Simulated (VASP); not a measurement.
# EuCd2Sb2: magnetic orders, part 3 of 3

Is EuCd2Sb2 a ferromagnet or an antiferromagnet at this level? The start is a computed cell from the Materials Project.

VASP 6.6.1, plane waves and PAW; the level of theory is named at each step.

So far. Step 2 (Magnetic order, 5 atoms, start order ferro): The largest moment at the end is 6.75 μB, and the moments of the cell sum to 7.00 μB.

## 3. Magnetic order, 10 atoms, start order antiferro q=(0,1/2,0) (continued)

Level of this step: PBE, DFT+U (Eu f 6 eV), spin-polarised, from moments of both signs; plane waves and PAW (Eu, Cd, Sb) (VASP).

Valence density in the bc plane at fractional x = 0.333, with atoms of Cd and Sb within 0.2 Å of it. It is the smooth field of the valence electrons, not physical close to the nuclei.

Values in e/Å³, 11 rows by 16 columns, each cell a mean:
```
 0.1  0.1  0.1  0.0  0.0  0.0  0.0  0.0  0.1  0.1  0.1  0.0  0.0  0.0  0.0  0.0
 0.1  0.2  0.1  0.1  0.1  0.1  0.1  0.1  0.1  0.2  0.1  0.1  0.1  0.1  0.1  0.1
 0.2  0.2  0.2  0.2  0.4  0.9  0.4  0.2  0.2  0.2  0.2  0.2  0.4  0.9  0.4  0.2
 0.1  0.1  0.1  0.3  2.6  6.7  2.6  0.3  0.1  0.1  0.1  0.3  2.6  6.7  2.6  0.3
 0.1  0.1  0.1  0.2  2.0  5.0  2.0  0.2  0.1  0.1  0.1  0.2  2.0  5.0  2.0  0.2
 0.1  0.1  0.1  0.1  0.3  0.5  0.3  0.1  0.1  0.1  0.1  0.1  0.3  0.5  0.3  0.1
 0.1  0.1  0.1  0.1  0.2  0.3  0.2  0.1  0.1  0.1  0.1  0.1  0.2  0.3  0.2  0.1
 0.1  0.1  0.1  0.3  0.3  0.1  0.3  0.3  0.1  0.1  0.1  0.3  0.3  0.1  0.3  0.3
 0.1  0.1  0.1  0.3  0.3 -0.1  0.3  0.3  0.1  0.1  0.1  0.3  0.3 -0.1  0.3  0.3
 0.1  0.1  0.1  0.2  0.3  0.3  0.3  0.2  0.1  0.1  0.1  0.2  0.3  0.3  0.3  0.2
 0.1  0.1  0.1  0.1  0.1  0.1  0.1  0.1  0.1  0.1  0.1  0.1  0.1  0.1  0.1  0.1
```
Columns run along b (9.5 Å), rows up along c (7.7 Å). Atoms in or near the plane, at fractional coordinates: Cd at (0.33, 0.63), Cd at (0.83, 0.63), Sb at (0.33, 0.25), Sb at (0.83, 0.25).

The largest moment at the end is 6.75 μB, and the moments of the cell sum to 0.00 μB.

## 4. Spin-orbit coupling, axis [0.0, 0.0, 1.0]

This step: PBE, DFT+U (Eu f 6 eV), spin-orbit coupling, spin-polarised from an antiferromagnetic start; plane waves and PAW (Eu, Cd, Sb) (VASP 6.6.1).

SAXIS turns the moments; symmetry is off, so that every direction uses the same k-points.

INCAR

```
SYSTEM = EuCd2Sb2
PREC = Accurate
ENCUT = 420
EDIFF = 1E-07
NELM = 150
ISMEAR = -1
SIGMA = 0.15
LREAL = .FALSE.
ALGO = Normal
GGA = PE
LNONCOLLINEAR = .TRUE.
MAGMOM = 0 0 6.749 0 0 -6.749 0 0 0.003 0 0 -0.003 0 0 -0.003 0 0 0.003 0 0 -0.002 0 0 0.002 0 0 0.002 0 0 -0.002
NBANDS = 126
GGA_COMPAT = .FALSE.
LASPH = .TRUE.
LSORBIT = .TRUE.
LORBMOM = .TRUE.
ISYM = -1
LDAU = .TRUE.
LDAUTYPE = 2
LDAUL = 3 -1 -1
LDAUU = 6 0 0
LDAUJ = 0 0 0
LDAUPRINT = 1
LMAXMIX = 6
AMIX = 0.2
BMIX = 1E-04
AMIX_MAG = 0.8
BMIX_MAG = 1E-04
LORBIT = 11
LWAVE = .FALSE.
LCHARG = .FALSE.
KPAR = 4
SAXIS = 0 0 1
ISIF = 0
```

POSCAR

```
EuCd2Sb2
1.0
    4.7439215846      0.0000000000      0.0000000000
   -4.7439215846      8.2167132116      0.0000000000
    0.0000000000      0.0000000000      7.7045181700
Eu Cd Sb
2 4 4
Direct
    0.0000000000      0.0000000000      0.0000000000
    0.0000000000      0.5000000000      0.0000000000
    0.6666666700      0.1666666650      0.3653041900
    0.6666666700      0.6666666650      0.3653041900
    0.3333333300      0.3333333350      0.6346958100
    0.3333333300      0.8333333350      0.6346958100
    0.6666666700      0.1666666650      0.7544120900
    0.6666666700      0.6666666650      0.7544120900
    0.3333333300      0.3333333350      0.2455879100
    0.3333333300      0.8333333350      0.2455879100
```

KPOINTS

```
Automatic mesh
0
Gamma
6 3 4
0 0 0
```

The projector-augmented-wave data sets are Eu, Cd and Sb (PBE family, release 64).

Launch:

```
$ mpirun -np 4 vasp_ncl
```

What it wrote:

```text
[... set-up lines as in an earlier step ...]
 entering main loop
       N       E                     dE             d eps       ncg     rms          rms(c)
DAV:   1     0.143858147511E+04    0.14386E+04   -0.28281E+04 29468   0.411E+03
DAV:   2     0.481302701880E+03   -0.95728E+03   -0.87038E+03 29226   0.128E+03
DAV:   3     0.821785231848E+02   -0.39912E+03   -0.33723E+03 24730   0.370E+02
DAV:   4    -0.203981009585E+02   -0.10258E+03   -0.97449E+02 25118   0.177E+02
[...]
DAV:  10    -0.475656776914E+02   -0.27859E-01   -0.53042E-01 36216   0.745E+00    0.183E+01
DAV:  11    -0.475887108005E+02   -0.23033E-01   -0.17759E-01 36272   0.422E+00    0.963E+00
DAV:  12    -0.475966297169E+02   -0.79189E-02   -0.76178E-02 36288   0.249E+00    0.108E+01
```

Wall time 38 min (4 MPI ranks of Intel Xeon Platinum 8375C at 2.90GHz (Ice Lake), shared host).

The run was stopped at its time limit, and its numbers are not used.

## 5. Spin-orbit coupling, axis [-1.0, 0.0, 0.0]

INCAR: that of step 4 with these lines changed.

```diff
@@ -33,3 +33,3 @@
 KPAR = 4
-SAXIS = 0 0 1
+SAXIS = -1 0 0
 ISIF = 0
```

POSCAR is that of step 4.

KPOINTS is that of step 4.

Launch:

```
$ mpirun -np 4 vasp_ncl
```

What it wrote:

```text
[... set-up lines as in an earlier step ...]
 entering main loop
       N       E                     dE             d eps       ncg     rms          rms(c)
DAV:   1     0.143552756509E+04    0.14355E+04   -0.28302E+04 29480   0.411E+03
DAV:   2     0.480788202612E+03   -0.95474E+03   -0.87040E+03 29234   0.128E+03
DAV:   3     0.820225918106E+02   -0.39877E+03   -0.33560E+03 24514   0.366E+02
DAV:   4    -0.205812990523E+02   -0.10260E+03   -0.97309E+02 25428   0.177E+02
DAV:   5    -0.331056338079E+02   -0.12524E+02   -0.12320E+02 30126   0.773E+01    0.572E+02
DAV:   6    -0.461634541588E+02   -0.13058E+02   -0.34569E+01 35600   0.521E+01    0.221E+02
DAV:   7    -0.471827364512E+02   -0.10193E+01   -0.11381E+01 36168   0.433E+01    0.169E+02
 hard stop encountered!  aborting job ...
 -----------------------------------------------------------------------------
|                                                                             |
|           W    W    AA    RRRRR   N    N  II  N    N   GGGG   !!!           |
|           W    W   A  A   R    R  NN   N  II  NN   N  G    G  !!!           |
|           W    W  A    A  R    R  N N  N  II  N N  N  G       !!!           |
|           W WW W  AAAAAA  RRRRR   N  N N  II  N  N N  G  GGG   !            |
|           WW  WW  A    A  R   R   N   NN  II  N   NN  G    G                |
|           W    W  A    A  R    R  N    N  II  N    N   GGGG   !!!           |
|                                                                             |
|     The electronic self-consistency was not achieved in the given           |
|     number of steps (NELM). The forces and other quantities evaluated       |
|     might not be reliable so examine the results carefully. If you find     |
|     spurious results, we suggest increasing NELM, if you were close to      |
|     convergence or switching to a different ALGO or adjusting the           |
|     density mixing parameters otherwise.                                    |
|                                                                             |
 -----------------------------------------------------------------------------

 soft stop encountered!  aborting job ...
```

Elapsed: 19 min, on 4 MPI ranks.

The run was stopped at its time limit, and its numbers are not used.

## 6. Summary

This step: collinear magnetic orders, PBE, DFT+U (Eu f 6 eV); plane waves and PAW (VASP 6.6.1).

This step runs nothing: it gathers the runs above.

This step gave:

```yaml
mean_moment_in_the_lowest_run: 6.749 μB
```

Orders, by row:

| order | signs | energy above the lowest (meV/magnetic atom) | total moment (μB) | mean moment on carriers (μB) | gap on the mesh (eV) | signs at the end, of the atoms given a moment |
| --- | --- | --- | --- | --- | --- | --- |
| ferro | + | 0.03 | 6.996 | 6.745 | 0 | + |
| antiferro q=(0,1/2,0) | +- | 0 | 0 | 6.749 | 0 | +- |

## 7. Outcome

| Item | Value |
| --- | --- |
| lowest order | antiferro q=(0,1/2,0) |
| mean moment in the lowest run | 6.75 μB |

What this shows: The lowest run started as antiferro q=(0,1/2,0) and holds 6.75 μB on average over the atoms that were given a moment; the next state, from ferro, lies 0.0 meV a magnetic atom higher. The starts antiferro q=(0,1/2,0) and ferro ended within 0.5 meV of each other. It ends with the signs +- and a net moment of 0.00 μB a cell: opposed moments that cancel. Only these collinear orders were tried, and their comparison leaves spin-orbit coupling out.

[Lines on the potential files, build, host, timing and source positions are cut from VASP's logs without a mark.]

[Logs are printed without paths, hosts, clocks, repeated set-up lines and the standing remarks that a program may print on its own settings, such as how far it seeks lower states.]

[Hosts, paths, dates, database ids (printed as entryN), source tags and the programs' standing remarks are cut or masked in the printed files.]

[Runs that stopped without an error message from VASP are left out.]

[In band tables of VASP the shares of atoms and orbitals are scaled to a sum of 1 inside the atoms' spheres.]
